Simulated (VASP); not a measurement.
# Mn3O4 (Hausmannite) with PBEsol + U: from relaxation to properties, part 6 of 6

What structure and properties does PBEsol + U give Mn3O4 (Hausmannite), and how near are they to the measured ones? The start is a cell from a database of measured crystal structures.

VASP 6.6.1; PBEsol, DFT+U (Mn d 4 eV), spin-polarised from a ferromagnetic start; plane waves and PAW (Mn_pv, O).

Still holding for the runs below: The magnetic state follows from one typed start and may not be the lowest.

So far, gap on the k-mesh (eV): step 2 (full relaxation (PBEsol + U)) 0.661. The relaxed cell has a = 5.826, c = 9.414 Å (conventional setting).

### 6. Total and projected DOS (PBEsol + U)

A density of states needs more k-points than a total energy; ISMEAR = -5 takes tetrahedra, and LORBIT projects the states on the PAW spheres. The mesh is finer than in the run before.

File INCAR:

```
SYSTEM = Mn3O4
PREC = Accurate
ENCUT = 520
EDIFF = 1E-06
NELM = 100
ISMEAR = -5
SIGMA = 0.05
LREAL = .FALSE.
ALGO = Normal
GGA = PS
NBANDS = 118
ISPIN = 2
MAGMOM = 4.558 4.558 3.944 3.944 3.944 3.944 0.006 0.006 0.006 0.006 0.006 0.006 0.006 0.006
LDAU = .TRUE.
LDAUTYPE = 2
LDAUL = 2 -1
LDAUU = 4 0
LDAUJ = 0 0
LDAUPRINT = 1
LASPH = .TRUE.
LMAXMIX = 4
LORBIT = 11
LWAVE = .FALSE.
LCHARG = .FALSE.
KPAR = 8
NEDOS = 2001
```

File POSCAR:

```
Mn3O4
1.0
   -2.9131705325      2.9131705325      4.7069002559
    2.9131705325     -2.9131705325      4.7069002559
    2.9131705325      2.9131705325     -4.7069002559
Mn O
6 8
Direct
    0.0000000000      0.0000000000      0.0000000000
    0.7500000000      0.2500000000      0.5000000000
    0.8750000000      0.6250000000      0.2500000000
    0.3750000000      0.6250000000      0.2500000000
    0.3750000000      0.6250000000      0.7500000000
    0.3750000000      0.1250000000      0.7500000000
    0.6067320999      0.3836921715      0.2230399284
    0.1336921715      0.4106522430      0.2769600716
    0.1606522430      0.3836921715      0.7769600716
    0.1336921715      0.8567320999      0.7230399284
    0.1432679001      0.8663078285      0.2769600716
    0.6163078285      0.3932679001      0.7769600716
    0.5893477570      0.8663078285      0.7230399284
    0.6163078285      0.8393477570      0.2230399284
```

File KPOINTS:

```
Automatic mesh
0
Gamma
10 10 10
0 0 0
```

Potentials, in the order of the species: Mn_pv and O (PBE family, release 64).

Command:

```sh
> mpirun -np 8 vasp_std
```

What it wrote:

```text
[... set-up lines as in an earlier step ...]
 entering main loop
       N       E                     dE             d eps       ncg     rms          rms(c)
DAV:   1     0.170670817123E+04    0.17067E+04   -0.60831E+04 48928   0.129E+03
DAV:   2     0.836833801626E+02   -0.16230E+04   -0.14562E+04 48144   0.405E+02
DAV:   3    -0.119837928145E+03   -0.20352E+03   -0.19277E+03 51876   0.157E+02
DAV:   4    -0.126360005502E+03   -0.65221E+01   -0.64713E+01 52358   0.287E+01
DAV:   5    -0.126409379131E+03   -0.49374E-01   -0.49366E-01 51850   0.259E+00    0.483E+01
DAV:   6    -0.110225339639E+03    0.16184E+02   -0.50799E+01 59594   0.540E+01    0.431E+01
DAV:   7    -0.111790653834E+03   -0.15653E+01   -0.14021E+01 51404   0.259E+01    0.264E+01
DAV:   8    -0.111851257719E+03   -0.60604E-01   -0.19265E+00 52388   0.522E+00    0.161E+01
DAV:   9    -0.111743542607E+03    0.10772E+00   -0.23554E-01 50852   0.434E+00    0.304E+00
DAV:  10    -0.111751242333E+03   -0.76997E-02   -0.14597E-01 52224   0.338E+00    0.110E+00
DAV:  11    -0.111753515027E+03   -0.22727E-02   -0.11742E-02 52380   0.417E-01    0.498E-01
DAV:  12    -0.111753784369E+03   -0.26934E-03   -0.12451E-03 52032   0.180E-01    0.307E-01
DAV:  13    -0.111754050588E+03   -0.26622E-03   -0.49239E-04 50710   0.148E-01    0.869E-02
DAV:  14    -0.111754101298E+03   -0.50710E-04   -0.72826E-05 50752   0.440E-02    0.310E-02
DAV:  15    -0.111754108913E+03   -0.76147E-05   -0.10882E-05 48694   0.145E-02    0.142E-02
DAV:  16    -0.111754109894E+03   -0.98077E-06   -0.88968E-07 38044   0.594E-03
   1 F= -.11175411E+03 E0= -.11175411E+03  d E =0.000000E+00  mag=    26.0000
```

The job ended after 12 min (8 MPI ranks of Intel Xeon Platinum 8375C at 2.90GHz (Ice Lake), shared host; peak memory 17 GiB; 1.6 h of CPU time).

Parts of OUTCAR (step 6):

```text
   k-points           NKPTS =    102   k-points in BZ     NKDIM =    102   number of bands    NBANDS=    118

   NELECT =     126.0000    total number of electrons

atom =   1  type =  1  l = 2

 onsite density matrix

spin component  1

  0.9371 -0.0000  0.0000  0.0000  0.0000
 -0.0000  0.9365  0.0000  0.0000  0.0000
  0.0000  0.0000  0.9436 -0.0000 -0.0000
  0.0000  0.0000 -0.0000  0.9365 -0.0000
  0.0000  0.0000 -0.0000 -0.0000  0.9537

spin component  2

  0.0194  0.0000  0.0000  0.0000 -0.0000
  0.0000  0.0651 -0.0000  0.0000  0.0000
  0.0000 -0.0000  0.0234  0.0000  0.0000
  0.0000  0.0000  0.0000  0.0651  0.0000
 -0.0000  0.0000  0.0000  0.0000  0.0567

 occupancies and eigenvectors

  o =  0.0194  v =  0.0000  0.0000  0.0000  0.0000  0.0000  1.0000  0.0000  0.0000  0.0000  0.0000      0.0000  0.0000  0.0000  0.0000  0.0000  0.0000  0.0000  0.0000  0.0000  0.0000
  o =  0.0234  v =  0.0000  0.0000  0.0000  0.0000  0.0000  0.0000  0.0000 -1.0000 -0.0000  0.0000      0.0000  0.0000  0.0000  0.0000  0.0000  0.0000  0.0000  0.0000  0.0000  0.0000
  o =  0.0567  v =  0.0000  0.0000  0.0000  0.0000  0.0000  0.0000 -0.0000  0.0000 -0.0000  1.0000      0.0000  0.0000  0.0000  0.0000  0.0000  0.0000  0.0000  0.0000  0.0000  0.0000
  o =  0.0651  v =  0.0000  0.0000  0.0000  0.0000  0.0000  0.0000  0.9948  0.0000  0.1020  0.0000      0.0000  0.0000  0.0000  0.0000  0.0000  0.0000  0.0000  0.0000  0.0000  0.0000
  o =  0.0651  v =  0.0000  0.0000  0.0000  0.0000  0.0000  0.0000  0.1020  0.0000 -0.9948  0.0000      0.0000  0.0000  0.0000  0.0000  0.0000  0.0000  0.0000  0.0000  0.0000  0.0000
  o =  0.9365  v =  0.0000 -0.5943 -0.0000  0.8043  0.0000  0.0000  0.0000  0.0000  0.0000  0.0000      0.0000  0.0000  0.0000  0.0000  0.0000  0.0000  0.0000  0.0000  0.0000  0.0000
  o =  0.9365  v =  0.0000 -0.8043  0.0000 -0.5943 -0.0000  0.0000  0.0000  0.0000  0.0000  0.0000      0.0000  0.0000  0.0000  0.0000  0.0000  0.0000  0.0000  0.0000  0.0000  0.0000
  o =  0.9371  v =  1.0000  0.0000  0.0000  0.0000  0.0000  0.0000  0.0000  0.0000  0.0000  0.0000      0.0000  0.0000  0.0000  0.0000  0.0000  0.0000  0.0000  0.0000  0.0000  0.0000
  o =  0.9436  v =  0.0000 -0.0000 -1.0000 -0.0000 -0.0000  0.0000  0.0000  0.0000  0.0000  0.0000      0.0000  0.0000  0.0000  0.0000  0.0000  0.0000  0.0000  0.0000  0.0000  0.0000
  o =  0.9537  v =  0.0000 -0.0000 -0.0000 -0.0000  1.0000  0.0000  0.0000  0.0000  0.0000  0.0000      0.0000  0.0000  0.0000  0.0000  0.0000  0.0000  0.0000  0.0000  0.0000  0.0000

atom =   2  type =  1  l = 2

 onsite density matrix

spin component  1

  0.9371 -0.0000  0.0000  0.0000  0.0000
 -0.0000  0.9365  0.0000  0.0000  0.0000
  0.0000  0.0000  0.9436 -0.0000  0.0000
  0.0000  0.0000 -0.0000  0.9365 -0.0000
  0.0000  0.0000  0.0000 -0.0000  0.9537

spin component  2

 occupancies and eigenvectors

  o =  0.0194  v =  0.0000  0.0000  0.0000  0.0000  0.0000  1.0000  0.0000  0.0000  0.0000  0.0000      0.0000  0.0000  0.0000  0.0000  0.0000  0.0000  0.0000  0.0000  0.0000  0.0000
  o =  0.0234  v =  0.0000  0.0000  0.0000  0.0000  0.0000  0.0000  0.0000  1.0000  0.0000  0.0000      0.0000  0.0000  0.0000  0.0000  0.0000  0.0000  0.0000  0.0000  0.0000  0.0000
  o =  0.0567  v =  0.0000  0.0000  0.0000  0.0000  0.0000  0.0000  0.0000  0.0000 -0.0000 -1.0000      0.0000  0.0000  0.0000  0.0000  0.0000  0.0000  0.0000  0.0000  0.0000  0.0000
  o =  0.0651  v =  0.0000  0.0000  0.0000  0.0000  0.0000  0.0000  0.9999 -0.0000 -0.0115  0.0000      0.0000  0.0000  0.0000  0.0000  0.0000  0.0000  0.0000  0.0000  0.0000  0.0000
  o =  0.0651  v =  0.0000  0.0000  0.0000  0.0000  0.0000  0.0000 -0.0115  0.0000 -0.9999  0.0000      0.0000  0.0000  0.0000  0.0000  0.0000  0.0000  0.0000  0.0000  0.0000  0.0000
  o =  0.9365  v =  0.0000  1.0000  0.0000  0.0000 -0.0000  0.0000  0.0000  0.0000  0.0000  0.0000      0.0000  0.0000  0.0000  0.0000  0.0000  0.0000  0.0000  0.0000  0.0000  0.0000
[...]
occupancies and eigenvectors

  o =  0.0370  v =  0.0000  0.0000  0.0000  0.0000  0.0000 -0.0412  0.9992 -0.0000  0.0000 -0.0000      0.0000  0.0000  0.0000  0.0000  0.0000  0.0000  0.0000  0.0000  0.0000  0.0000
  o =  0.0423  v =  0.0000  0.0000  0.0000  0.0000  0.0000  0.0000 -0.0000 -0.0214  0.9979  0.0604      0.0000  0.0000  0.0000  0.0000  0.0000  0.0000  0.0000  0.0000  0.0000  0.0000
  o =  0.0542  v =  0.0000  0.0000  0.0000  0.0000  0.0000  0.0000 -0.0000 -0.1440  0.0567 -0.9880      0.0000  0.0000  0.0000  0.0000  0.0000  0.0000  0.0000  0.0000  0.0000  0.0000
  o =  0.1172  v =  0.0000  0.0000  0.0000  0.0000  0.0000  0.0000 -0.0000  0.9893  0.0298 -0.1425      0.0000  0.0000  0.0000  0.0000  0.0000  0.0000  0.0000  0.0000  0.0000  0.0000
  o =  0.2438  v =  0.0000  0.0000  0.0000  0.0000  0.0000 -0.9992 -0.0412  0.0000 -0.0000  0.0000      0.0000  0.0000  0.0000  0.0000  0.0000  0.0000  0.0000  0.0000  0.0000  0.0000
  o =  0.5178  v = -0.9995 -0.0324  0.0000  0.0000  0.0000  0.0000  0.0000  0.0000  0.0000  0.0000      0.0000  0.0000  0.0000  0.0000  0.0000  0.0000  0.0000  0.0000  0.0000  0.0000
  o =  0.9531  v =  0.0324 -0.9995  0.0000  0.0000  0.0000  0.0000  0.0000  0.0000  0.0000  0.0000      0.0000  0.0000  0.0000  0.0000  0.0000  0.0000  0.0000  0.0000  0.0000  0.0000
  o =  0.9546  v =  0.0000 -0.0000  0.0733 -0.9962 -0.0477  0.0000  0.0000  0.0000  0.0000  0.0000      0.0000  0.0000  0.0000  0.0000  0.0000  0.0000  0.0000  0.0000  0.0000  0.0000
  o =  0.9635  v =  0.0000  0.0000  0.1172 -0.0389  0.9923  0.0000  0.0000  0.0000  0.0000  0.0000      0.0000  0.0000  0.0000  0.0000  0.0000  0.0000  0.0000  0.0000  0.0000  0.0000
  o =  0.9801  v =  0.0000  0.0000  0.9904  0.0783 -0.1139  0.0000  0.0000  0.0000  0.0000  0.0000      0.0000  0.0000  0.0000  0.0000  0.0000  0.0000  0.0000  0.0000  0.0000  0.0000

 E-fermi :   5.1166

 k-point     2 :       0.1000    0.0000   -0.0000
  band No.  band energies     occupation
    ...
     72       4.2988      1.00000
     73       4.7844      1.00000
     74       4.7909      1.00000
     75       4.8416      1.00000
     76       5.0523      1.00000
     77       6.5228      0.00000
     78       6.5473      0.00000
     79       6.7463      0.00000
     80       6.9034      0.00000
     81       7.5231      0.00000
    ...

 k-point     3 :       0.2000    0.0000   -0.0000
  band No.  band energies     occupation
    ...
     72       4.2505      1.00000
     73       4.6419      1.00000
     74       4.6962      1.00000
     75       4.8065      1.00000
     76       5.0049      1.00000
     77       6.4036      0.00000
     78       6.4869      0.00000
     79       6.6150      0.00000
     80       6.8637      0.00000
     81       7.9306      0.00000
    ...

  Total        0.0341707      0.0341707     -0.0117015      0.0000000      0.0000000      0.0000000
  in kB        0.3426392      0.3426392     -0.1173344      0.0000000      0.0000000      0.0000000
  external PRESSURE =       0.1893147 kB  Pullay stress =       0.0000000 kB

 POSITION                                       TOTAL-FORCE (eV/Angst)
 -----------------------------------------------------------------------------------
      0.00000      0.00000      0.00000         0.000000     -0.000000      0.000000
      0.00000      2.91317      2.35345         0.000000     -0.000000      0.000000
      0.00000      1.45659      5.88363         0.000000     -0.000000      0.000000
      1.45659     -0.00000      3.53018         0.000000     -0.000000      0.000000
      2.91317      1.45659      1.17673         0.000000     -0.000000      0.000000
      1.45659      2.91317     -1.17673         0.000000     -0.000000      0.000000
      0.00000      1.29951      3.61200         0.000000      0.003524     -0.006733
      1.61366      0.00000      1.25855        -0.003524     -0.000000     -0.006733
      2.91317      1.61366     -1.09490         0.000000     -0.003524     -0.006733
      4.21268      0.00000      1.25855         0.003524     -0.000000     -0.006733
      2.91317     -1.29951      3.44835         0.000000     -0.003524      0.006733
      1.61366      2.91317      1.09490        -0.003524     -0.000000      0.006733
      2.91317      1.29951      3.44835         0.000000      0.003524      0.006733
      1.29951     -0.00000      5.80180         0.003524     -0.000000      0.006733
 -----------------------------------------------------------------------------------
    total drift:                                0.000000     -0.000000      0.000000

  FREE ENERGIE OF THE ION-ELECTRON SYSTEM (eV)
  ---------------------------------------------------
  free  energy   TOTEN  =      -111.7541098937 eV

  energy  without entropy=     -111.7541098937  energy(sigma->0) =     -111.75410989

[... 13 parts as in an earlier step ...]

[... 10 further parts left out ...]
```

This step gave:

- irreducible k-points: 102
- Fermi energy: 5.117 eV
- pressure: 0.01893 GPa
- conduction bottom at k: 0.3, 0.2, 0.2
- least direct gap at k: 0.3, 0.2, 0.2
- gap on the k-mesh: 0.6544 eV
- least direct gap on the k-mesh: 0.9120 eV

The density of states has structure finer than the step of the table below, so its rows give means over 1 eV, whole bins alone (the curve runs from -12.0 to 6.43 eV). Peaks (eV: height): total up -6.2: 12.7, -5.7: 11.2, -3.9: 21.3, -3.2: 11.6; total down -3.3: 16.2, 3.3: 15.0, 3.5: 18.9, 4.9: 14.8; Mn d up -5.7: 5.64, -4.7: 4.66, -3.9: 17.4, -2.8: 5.05; Mn d down 3.3: 12.4, 3.5: 15.7, 4.6: 10.7, 4.9: 11.7; O p up -6.2: 3.79, -5.5: 3.45, -2.8: 3.51, -0.7: 3.43.

States under -12.0 eV and over 6.4 eV are left out. Density of states against energy, zero at the valence-band top; means over each step; 7 of 10 lines; values in states/eV/cell:

```tsv
energy (eV)	total up	total down	Mn d up	Mn d down	O p up	O p down	Mn p up
-9	0	0	0	0	0	0	0
-8	0.594	0	0.233	0	0.169	0	0.00806
-7	4.49	0.0127	1.83	0.00110	1.30	0.00571	0.0808
-6	8.29	2.55	3.86	0.181	2.48	1.24	0.148
-5	6.76	5.56	3.60	0.473	1.86	2.84	0.119
-4	9.56	6.99	7.32	0.929	1.16	4.01	0.0864
-3	8.11	7.50	4.28	0.581	2.30	4.79	0.191
-2	5.50	1.40	2.67	0.0541	1.79	0.975	0.185
-1	5.16	0	2.15	0	2.10	0	0.137
0	1.55	0	0.616	0	0.708	0	0.0200
1	3.21	0	1.74	0	0.984	0	0.0344
2	0.799	0.598	0.396	0.468	0.312	0.0194	0.00212
3	0.147	8.68	0.00359	6.95	0.0209	0.360	0.00238
4	0.403	11.6	0.0122	9.53	0.0876	0.701	0.0126
5	0.726	8.97	0.0307	6.99	0.177	0.901	0.0321
```

The gap on this mesh is 0.65 eV. In the top eV of the valence band the largest shares in the PAW spheres are O p 43 % and Mn d 41 %. The rest lies in smaller channels or between the spheres.

### 7. Vibrations at Γ (PBEsol + U)

Zone-centre modes test whether the atoms sit at a minimum within this cell. IBRION = 6 takes the force constants from differences of forces between displaced cells, so the forces must be tight.

Changes to INCAR since step 6:

```diff
@@ -3,5 +3,5 @@
 ENCUT = 520
-EDIFF = 1E-06
+EDIFF = 1E-08
 NELM = 100
-ISMEAR = -5
+ISMEAR = 0
 SIGMA = 0.05
@@ -10,3 +10,3 @@
 GGA = PS
-NBANDS = 118
+NBANDS = 100
 ISPIN = 2
@@ -25,2 +25,6 @@
 KPAR = 8
-NEDOS = 2001
+IBRION = 6
+NFREE = 2
+POTIM = 0.015
+ISIF = 2
+NSW = 1
```

POSCAR is that of step 6.

File KPOINTS:

```
Automatic mesh
0
Gamma
7 7 7
0 0 0
```

Command:

```sh
> mpirun -np 8 vasp_std
```

What it wrote:

```text
[... set-up lines as in an earlier step ...]
 entering main loop
       N       E                     dE             d eps       ncg     rms          rms(c)
DAV:   1     0.178229836510E+04    0.17823E+04   -0.64404E+04 16376   0.152E+03
DAV:   2     0.102664971520E+03   -0.16796E+04   -0.15204E+04 16032   0.469E+02
DAV:   3    -0.117963327276E+03   -0.22063E+03   -0.21089E+03 17056   0.181E+02
DAV:   4    -0.126335292725E+03   -0.83720E+01   -0.82913E+01 17780   0.361E+01
[...]
DAV:  18    -0.111754142612E+03   -0.18133E-06   -0.12191E-07 16792   0.181E-03    0.835E-04
DAV:  19    -0.111754142654E+03   -0.42603E-07   -0.26908E-08 14564   0.740E-04    0.764E-04
DAV:  20    -0.111754142659E+03   -0.46057E-08   -0.92679E-09 11496   0.577E-04
   1 F= -.11175414E+03 E0= -.11175414E+03  d E =-.628914E-17  mag=    26.0000
[... from here on, the cycles between the ionic steps are left out ...]
   2 F= -.11175310E+03 E0= -.11175310E+03  d E =-.827116E-17  mag=    26.0000
   3 F= -.11175310E+03 E0= -.11175310E+03  d E =-.826893E-17  mag=    26.0000
   4 F= -.11175292E+03 E0= -.11175292E+03  d E =-.140494E-16  mag=    26.0000
   5 F= -.11175292E+03 E0= -.11175292E+03  d E =-.140399E-16  mag=    26.0000
   6 F= -.11175166E+03 E0= -.11175166E+03  d E =-.675061E-17  mag=    26.0000
   7 F= -.11175166E+03 E0= -.11175166E+03  d E =-.674844E-17  mag=    26.0000
   8 F= -.11175116E+03 E0= -.11175116E+03  d E =-.800416E-17  mag=    26.0000
   9 F= -.11175116E+03 E0= -.11175116E+03  d E =-.800447E-17  mag=    26.0000
  10 F= -.11175318E+03 E0= -.11175318E+03  d E =-.706687E-17  mag=    26.0000
  11 F= -.11175318E+03 E0= -.11175318E+03  d E =-.706343E-17  mag=    26.0000
 Finite differences progress:
  Degree of freedom:   5/  8
  Displacement:        2/  2
  Total:              10/ 16
[...]
N       E                     dE             d eps       ncg     rms          rms(c)
DAV:   1    -0.111722057760E+03    0.31118E-01   -0.22405E+00 87284   0.134E+01    0.899E-01
 hard stop encountered!  aborting job ...
 -----------------------------------------------------------------------------
|                                                                             |
|           W    W    AA    RRRRR   N    N  II  N    N   GGGG   !!!           |
|           W    W   A  A   R    R  NN   N  II  NN   N  G    G  !!!           |
|           W    W  A    A  R    R  N N  N  II  N N  N  G       !!!           |
|           W WW W  AAAAAA  RRRRR   N  N N  II  N  N N  G  GGG   !            |
|           WW  WW  A    A  R   R   N   NN  II  N   NN  G    G                |
|           W    W  A    A  R    R  N    N  II  N    N   GGGG   !!!           |
|                                                                             |
|     The electronic self-consistency was not achieved in the given           |
|     number of steps (NELM). The forces and other quantities evaluated       |
|     might not be reliable so examine the results carefully. If you find     |
|     spurious results, we suggest increasing NELM, if you were close to      |
|     convergence or switching to a different ALGO or adjusting the           |
|     density mixing parameters otherwise.                                    |
|                                                                             |
 -----------------------------------------------------------------------------

 soft stop encountered!  aborting job ...
```

Elapsed: 1.5 h, on 8 MPI ranks.

The run was stopped at its time limit, by a STOPCAR file.

More ranks or a longer limit would be the way on.

### 8. Outcome

| Item | Value |
| --- | --- |
| relaxed volume | 11.41 Å³/atom |
| relaxed conventional cell a, b, c | 5.826, 5.826, 9.414 Å |
| space group after relaxing, within 0.02 Å | I4_1/amd (No. 141) |
| moment of the cell (10×10×10 mesh) | 26 μB |
| largest site moment (10×10×10 mesh) | 4.56 μB on Mn1 |
| band gap | 0.653 eV, indirect (least direct gap of that run 0.896 eV) |
| gap among the points of the DOS mesh alone, an upper bound | 0.654 eV |

In words: With PBEsol + U, Mn3O4 (Hausmannite) relaxes to 11.41 Å³/atom in space group I4_1/amd, has an indirect gap of 0.653 eV and keeps moments of up to 4.56 μB (10×10×10 mesh). Against the listed cell the volume lies +1.8 % (a +1.1 %, c -0.3 %). Not obtained: vibrations at Γ (PBEsol + U), because the run hit its time limit. Bands along the symmetry lines (PBEsol + U), spin up: The path shows an indirect gap of 0.65 eV (valence top at Γ, conduction bottom between N and P). The least direct gap is 0.90 eV. Bands along the symmetry lines (PBEsol + U), spin down: The path shows a direct gap of 4.00 eV (valence top at Γ, conduction bottom at Γ). Experiment finds a gap of 1.91 eV (arxiv:1406.4486); the computed 0.65 eV is not graded against it, since it lacks spin-orbit coupling or the sample's magnetic order. Semilocal functionals usually underestimate gaps. Only the typed magnetic starts were tried, so the magnetic ground state may differ and with it the other results. No search among competing phases was made, and a listed structure need not be the one stable at ambient conditions. All values are for a static lattice at zero temperature.

Comparison with the measured values:

```
              quantity  measured   PBEsol, DFT+U
lattice constant a (Å)   5.76289  5.826 (+1.1 %)
lattice constant c (Å)   9.46885  9.414 (-0.6 %)
```

Measured values from arxiv:1407.2299 (2014).

Verdict: The lattice constant a is off by +1.1 %. The lattice constant c is off by -0.6 %. The magnetic state of these runs (an ordered one) need not be that of the sample, so the match is not graded. Zero-point motion and thermal expansion (measured at up to 298 K) are not in the computed lattice constants.

[Lines on the potential files, build, host, timing and source positions are cut from VASP's logs without a mark.]

[Logs are printed without paths, hosts, clocks, repeated set-up lines and the standing remarks that a program may print on its own settings, such as how far it seeks lower states.]

[Hosts, paths, dates, database ids (printed as entryN), source tags and the programs' standing remarks are cut or masked in the printed files.]

[A measured line is paired with the nearest computed mode of its activity, which favours agreement.]

[In band tables of VASP the shares of atoms and orbitals are scaled to a sum of 1 inside the atoms' spheres.]
